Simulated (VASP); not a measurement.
# YBRh3 (Pm-3m) in VASP: notebook

YBRh3 is run at these levels: r2SCAN; tasks: relaxation of the atoms, single point.

All numbers are computed with VASP 6.6.1; they aren't measurements. Logs are shortened: lines on timing, memory, paths and dates and some standing lists are left out, and cuts for length are marked.

### Step 1. The cell of the first run

Symmetry: Pm-3m, No. 221, cubic system. The conventional cell has a = 4.120 Å, b = 4.120 Å, c = 4.120 Å, α = 90.00°, β = 90.00°, γ = 90.00°. Y (site symmetry m-3m) has 12 Rh at 2.91 Å and 8 B at 3.57 Å within 3.8 Å. B (site symmetry m-3m) has 6 Rh at 2.06 Å within 2.7 Å. Within 2.7 Å of Rh (site symmetry 4/mmm) lie 2 B at 2.06 Å.

### Step 2. Relaxation of the atoms, r2SCAN

POSCAR

```
YBRh3
1.0
    4.1199644200      0.0000000000      0.0000000000
    0.0000000000      4.1199644200      0.0000000000
    0.0000000000      0.0000000000      4.1199644200
Y B Rh
1 1 3
Direct
    0.0000000000      0.0000000000      0.0000000000
    0.5000000000      0.5000000000      0.5000000000
    0.0000000000      0.5000000000      0.5000000000
    0.5000000000      0.0000000000      0.5000000000
    0.5000000000      0.5000000000      0.0000000000
```

INCAR.step1

```
SYSTEM = YBRh3
  PREC = Accurate
  ENCUT = 520
  ISMEAR = -1
  SIGMA = 0.1
  LREAL = .False.
  LASPH = .True.
  NELM = 80
  GGA = PE
  ALGO = Normal
  EDIFF = 1E-4
  LWAVE = .True.
  LCHARG = .False.
  KPAR = 4
```

INCAR.step2

```
SYSTEM = YBRh3
  PREC = Accurate
  ENCUT = 520
  EDIFF = 1E-7
  ISMEAR = -1
  SIGMA = 0.1
  LREAL = .False.
  LASPH = .True.
  NELM = 80
  ALGO = Normal
  ISIF = 2
  LWAVE = .False.
  LCHARG = .False.
  METAGGA = R2SCAN
  LMIXTAU = .True.
  IBRION = 2
  NSW = 50
  EDIFFG = -0.01
  ISTART = 1
  KPAR = 4
```

KPOINTS

```
Automatic mesh
0
Gamma
  8 8 8
  0 0 0
```

Potentials or basis: VASP PAW PBE potentials, release 64 (Y_sv, B, Rh_pv).

Command:

```console
cat potpaw_PBE.64/Y_sv/POTCAR potpaw_PBE.64/B/POTCAR potpaw_PBE.64/Rh_pv/POTCAR > POTCAR
cp INCAR.step1 INCAR
mpirun -np 4 vasp_std > vasp.out
cp INCAR.step2 INCAR
mpirun -np 4 vasp_std > vasp.out
```

OUTCAR:

```text
SYSTEM = YBRh3
   PREC = Accurate
   ENCUT = 520
   EDIFF = 1E-7
   ISMEAR = -1
   LREAL = .False.
   LASPH = .True.
   NELM = 80
   ISIF = 2
   METAGGA = R2SCAN
   IBRION = 2
   NSW = 50
   EDIFFG = -0.01
   ISTART = 1

 ion  position               nearest neighbor table
   1  0.000  0.000  0.000-   3 2.91   4 2.91   5 2.91   3 2.91   4 2.91   3 2.91   5 2.91   3 2.91
                             4 2.91   5 2.91   4 2.91   5 2.91
   2  0.500  0.500  0.500-   3 2.06   4 2.06   5 2.06   5 2.06   4 2.06   3 2.06
   3  0.000  0.500  0.500-   2 2.06   2 2.06   4 2.91   5 2.91   1 2.91   5 2.91   1 2.91   4 2.91
                             1 2.91   1 2.91   4 2.91   5 2.91   5 2.91   4 2.91
   4  0.500  0.000  0.500-   2 2.06   2 2.06   3 2.91   5 2.91   1 2.91   5 2.91   1 2.91   3 2.91
                             5 2.91   5 2.91   1 2.91   3 2.91   1 2.91   3 2.91
   5  0.500  0.500  0.000-   2 2.06   2 2.06   3 2.91   4 2.91   1 2.91   3 2.91   4 2.91   1 2.91
                             4 2.91   4 2.91   1 2.91   3 2.91   3 2.91   1 2.91

  LATTYP: Found a simple cubic cell.
 ALAT       =     4.1199644200

  Lattice vectors:

 A1 = (   4.1199644200,   0.0000000000,   0.0000000000)
 A2 = (   0.0000000000,   4.1199644200,   0.0000000000)
 A3 = (   0.0000000000,   0.0000000000,   4.1199644200)

Analysis of symmetry for initial positions (statically):
=====================================================================
 Subroutine PRICEL returns:
 Original cell was already a primitive cell.

 Routine SETGRP: Setting up the symmetry group for a
 simple cubic supercell.

 Subroutine GETGRP returns: Found 48 space group operations
 (whereof 48 operations were pure point group operations)
 out of a pool of 48 trial point group operations.

The static configuration has the point symmetry O_h .

Analysis of symmetry for dynamics (positions and initial velocities):
=====================================================================
 Subroutine PRICEL returns:
 Original cell was already a primitive cell.

 Routine SETGRP: Setting up the symmetry group for a
 simple cubic supercell.

 Subroutine GETGRP returns: Found 48 space group operations
 (whereof 48 operations were pure point group operations)
 out of a pool of 48 trial point group operations.

The dynamic configuration has the point symmetry O_h .

 Subroutine INISYM returns: Found 48 space group operations
 (whereof 48 operations are pure point group operations),
 and found     1 'primitive' translations

----------------------------------------------------------------------------------------

                                     Primitive cell

  volume of cell :      69.9327

  direct lattice vectors                    reciprocal lattice vectors
     4.119964420  0.000000000  0.000000000     0.242720543  0.000000000  0.000000000
     0.000000000  4.119964420  0.000000000     0.000000000  0.242720543  0.000000000
     0.000000000  0.000000000  4.119964420     0.000000000  0.000000000  0.242720543

  length of vectors
     4.119964420  4.119964420  4.119964420     0.242720543  0.242720543  0.242720543

  position of ions in fractional coordinates (direct lattice)
     0.000000000  0.000000000  0.000000000
     0.500000000  0.500000000  0.500000000
     0.000000000  0.500000000  0.500000000
     0.500000000  0.000000000  0.500000000
     0.500000000  0.500000000  0.000000000

  ion indices of the primitive-cell ions
   primitive index   ion index
                 1           1
                 2           2
                 3           3
                 4           4
                 5           5

----------------------------------------------------------------------------------------

 KPOINTS: Automatic mesh

Automatic generation of k-mesh.
 Grid dimensions read from file:
 generate k-points for:    8    8    8

 Generating k-lattice:

  Cartesian coordinates                     Fractional coordinates (reciprocal lattice)
     0.030340068  0.000000000  0.000000000     0.125000000  0.000000000  0.000000000
     0.000000000  0.030340068  0.000000000     0.000000000  0.125000000  0.000000000
     0.000000000  0.000000000  0.030340068     0.000000000  0.000000000  0.125000000

  Length of vectors
     0.030340068  0.030340068  0.030340068

  Shift w.r.t. Gamma in fractional coordinates (k-lattice)
     0.000000000  0.000000000  0.000000000

 Subroutine IBZKPT returns following result:
 ===========================================

 Found     35 irreducible k-points:

 Following reciprocal coordinates:
            Coordinates               Weight
  0.000000  0.000000  0.000000      1.000000
  0.125000  0.000000  0.000000      6.000000
  0.250000  0.000000  0.000000      6.000000
  0.375000  0.000000  0.000000      6.000000
  0.500000  0.000000  0.000000      3.000000
  0.125000  0.125000  0.000000     12.000000
[... 16 lines left out ...]
  0.375000  0.375000  0.125000     24.000000
  0.500000  0.375000  0.125000     24.000000
 [... further k-points ...]
   k-points           NKPTS =     35   k-points in BZ     NKDIM =     35   number of bands    NBANDS=     35
   number of dos      NEDOS =    301   number of ions     NIONS =      5
   total plane-waves  NPLWV =  32768
   dimension x,y,z NGX =    32 NGY =   32 NGZ =   32
   dimension x,y,z NGXF=    64 NGYF=   64 NGZF=   64
   ions per type =               1   1   3
   NGX,Y,Z   is equivalent  to a cutoff of  12.91, 12.91, 12.91 a.u.
   NGXF,Y,Z  is equivalent  to a cutoff of  25.82, 25.82, 25.82 a.u.
 SYSTEM =  YBRh3
   PREC   = accura    normal or accurate (medium, high low for compatibility)
   ISTART =      1    job   : 0-new  1-cont  2-samecut
   ICHARG =      0    charge: 1-file 2-atom 10-const
   ISPIN  =      1    spin polarized calculation?
   LNONCOLLINEAR =      F non collinear calculations
   LSORBIT =      F    spin-orbit coupling
   LASPH  =      T    aspherical Exc in radial PAW
   ENCUT  =  520.0 eV  38.22 Ry    6.18 a.u.   7.66  7.66  7.66*2*pi/ulx,y,z
   NELM   =     80;   NELMIN=  2; NELMDL=  0     # of ELM steps
   EDIFF  = 0.1E-06   stopping-criterion for ELM
   LREAL  =      F    real-space projection
   EDIFFG = -.1E-01   stopping-criterion for IOM
   NSW    =     50    number of steps for IOM
   IBRION =      2    ionic relax: 0-MD 1-quasi-New 2-CG
   NFREE  =      1    steps in history (QN), initial steepest desc. (CG)
   ISIF   =      2    stress and relaxation
   ISYM   =      2    0-nonsym 1-usesym 2-fastsym
   POTIM  = 0.5000    time-step for ionic-motion
   TEBEG  =    0.0;   TEEND  =   0.0 temperature during run
   PSTRESS=    0.0 pullay stress
   NELECT =      59.0000    total number of electrons
   NUPDOWN=      -1.0000    fix difference up-down
   EMIN   =  10.00;   EMAX   =-10.00  energy-range for DOS
   EFERMI =   0.00;   METHOD = LEGACY
   ISMEAR =    -1;   SIGMA  =   0.10  broadening in eV -4-tet -1-fermi 0-gaus
   EFERMI_NEDOS =   21; number of points for ismear=-14 and -15
   IALGO  =     38    algorithm
   IMIX   =      4    mixing-type and parameters
     AMIX     =   0.40;   BMIX     =  1.00
     AMIX_MAG =   1.60;   BMIX_MAG =  1.00
  volume/ion in A,a.u.               =      13.99        94.39
  Fermi-wavevector in a.u.,A,eV,Ry     =   1.546911  2.923238 32.557845  2.392934
  Thomas-Fermi vector in A             =   2.652080
   LORBIT       =      0    0 simple, 1 ext, 2 COOP (PROOUT), +10 PAW based schemes
   METAGGA = R2SCAN    functional components
   LHFCALC =     F    Hartree Fock is set to
   AEXX    =    0.0000 exact exchange contribution
   IVDW    =     0    specifies the selected vdW correction
   LEPSILON=     F    determine dielectric tensor
   LRPA    =     F    only Hartree local field effects (RPA)
 conjugate gradient relaxation of ions
 non-spin polarized calculation
  energy-cutoff  :      520.00
  volume of cell :       69.93
 maximum number of plane-waves:      1924
 NGX is ok and might be reduce to    32
   NGX = 15   NGY = 15   NGZ = 15

 number of electron      59.0000038 magnetization

 Free energy of the ion-electron system (eV)
  ---------------------------------------------------
  ext. energy  EPLUGINS =         0.00000000
  ---------------------------------------------------
  free energy    TOTEN  =      -104.17995341 eV

  energy without entropy =     -104.08527153  energy(sigma->0) =     -104.13261247

 E-fermi :   8.8863     XC(G=0): -13.9117

 val. band max:        8.8851012646   @ k =   0.3750   0.3750   0.2500
 cond. band min:       8.8885820041   @ k =   0.5000   0.5000   0.3750
 fundamental gap:      0.0034807395
 Fermi energy:         8.8863164327

 k-point     1 :       0.0000    0.0000    0.0000
  band No.  band energies     occupation
      1     -39.0906      2.00000
      2     -39.0906      2.00000
      3     -39.0906      2.00000
      4     -38.5599      2.00000
      5     -38.5599      2.00000
      6     -38.5599      2.00000
[... 27 lines left out ...]
     34      13.0152      0.00000
     35      15.3976      0.00000

 k-point     2 :       0.1250    0.0000    0.0000
  band No.  band energies     occupation
      1     -39.0883      2.00000
      2     -39.0883      2.00000
      3     -39.0861      2.00000
      4     -38.5660      2.00000
      5     -38.5610      2.00000
      6     -38.5610      2.00000
[... 27 lines left out ...]
     34      13.2311      0.00000
     35      14.7001      0.00000

 k-point     3 :       0.2500    0.0000    0.0000
  band No.  band energies     occupation
      1     -39.0825      2.00000
      2     -39.0825      2.00000
      3     -39.0746      2.00000
      4     -38.5811      2.00000
      5     -38.5656      2.00000
      6     -38.5656      2.00000
[... 27 lines left out ...]
     34      13.5952      0.00000
     35      13.7044      0.00000
[... 723 lines left out ...]
 k-point    23 :       0.3750    0.3750    0.1250
  band No.  band energies     occupation
      1     -39.1887      2.00000
      2     -39.0340      2.00000
      3     -38.9573      2.00000
      4     -38.6719      2.00000
      5     -38.6113      2.00000
      6     -38.6098      2.00000
[... 27 lines left out ...]
     34      12.4713      0.00000
     35      12.5273      0.00000

 k-point    24 :       0.5000    0.3750    0.1250
  band No.  band energies     occupation
      1     -39.1960      2.00000
      2     -39.0316      2.00000
      3     -38.9469      2.00000
      4     -38.6799      2.00000
      5     -38.6162      2.00000
      6     -38.6104      2.00000
[... 27 lines left out ...]
     34      12.4070      0.00000
     35      12.4981      0.00000

 [... further k-points ...]
[... 5 lines left out ...]
  --------------------------------------------------------------------------------------
  -------------------------------------------------------------------------------------
  Total        4.0383089      4.0383089      4.0383089      0.0000000      0.0000000     -0.0000000
  in kB       92.5187436     92.5187436     92.5187436      0.0000000      0.0000000     -0.0000000
  external PRESSURE =      92.5187436 kB  Pullay stress =       0.0000000 kB

 VOLUME and BASIS-vectors are now :
 -----------------------------------------------------------------------------
  energy-cutoff  :      520.00
  volume of cell :       69.93
      direct lattice vectors                 reciprocal lattice vectors
     4.119964420  0.000000000  0.000000000     0.242720543  0.000000000  0.000000000
     0.000000000  4.119964420  0.000000000     0.000000000  0.242720543  0.000000000
     0.000000000  0.000000000  4.119964420     0.000000000  0.000000000  0.242720543

 POSITION                                       TOTAL-FORCE (eV/Angst)
 -----------------------------------------------------------------------------------
      0.00000      0.00000      0.00000         0.000000      0.000000      0.000000
      2.05998      2.05998      2.05998         0.000000      0.000000      0.000000
      0.00000      2.05998      2.05998         0.000000      0.000000      0.000000
      2.05998      0.00000      2.05998         0.000000      0.000000      0.000000
      2.05998      2.05998      0.00000         0.000000      0.000000      0.000000
 -----------------------------------------------------------------------------------
    total drift:                                0.000000     -0.000000     -0.000000

  FREE ENERGIE OF THE ION-ELECTRON SYSTEM (eV)
  ---------------------------------------------------
  free  energy   TOTEN  =      -104.1799534062 eV

  energy  without entropy=     -104.0852715321  energy(sigma->0) =     -104.13261247

 reached required accuracy - stopping structural energy minimisation
```

Run time: 2.2 min. Hardware: 4 MPI ranks of AMD EPYC 7R13 (Zen 3), shared host; peak memory 0.22 GiB.

What came out:

| Property | Result |
| --- | --- |
| Free energy | -104.1800 eV |
| Pressure after relaxing | 9.3 GPa |
| Band gap on the k mesh | zero (an odd number of electrons rules out a gap without spin polarisation) |

Final structure:
```
Y B Rh
1.0
     4.11996    0.00000    0.00000
     0.00000    4.11996    0.00000
     0.00000    0.00000    4.11996
Y B Rh
1 1 3
Direct
  0.00000 0.00000 0.00000
  0.50000 0.50000 0.50000
  0.00000 0.50000 0.50000
  0.50000 0.00000 0.50000
  0.50000 0.50000 0.00000
```

Levels at points of the mesh, in eV from the Fermi level:
| k point | band 26 | band 27 | band 28 | band 29 | band 30 | band 31 | band 32 | band 33 |
| --- | --- | --- | --- | --- | --- | --- | --- | --- |
| (0.00, 0.00, 0.00) | -0.75 | -0.75 | -0.75 | 0.27 | 0.35 | 0.35 | 0.35 | 4.13 |
| (0.50, 0.00, 0.00) | -1.59 | -1.36 | -1.36 | -0.86 | 0.35 | 2.06 | 2.06 | 3.54 |
| (0.50, 0.50, 0.00) | -2.47 | -1.60 | -1.24 | -1.09 | -0.58 | 1.75 | 1.75 | 3.46 |
| (0.50, 0.50, 0.50) | -1.48 | 0.13 | 0.13 | 0.13 | 1.63 | 1.63 | 1.63 | 2.51 |

Caveat: the relaxation stopped at its first step, so nothing moved; the PAW data sets were made with another functional, which shifts forces and pressure a little.

[end of part 1 of 2]
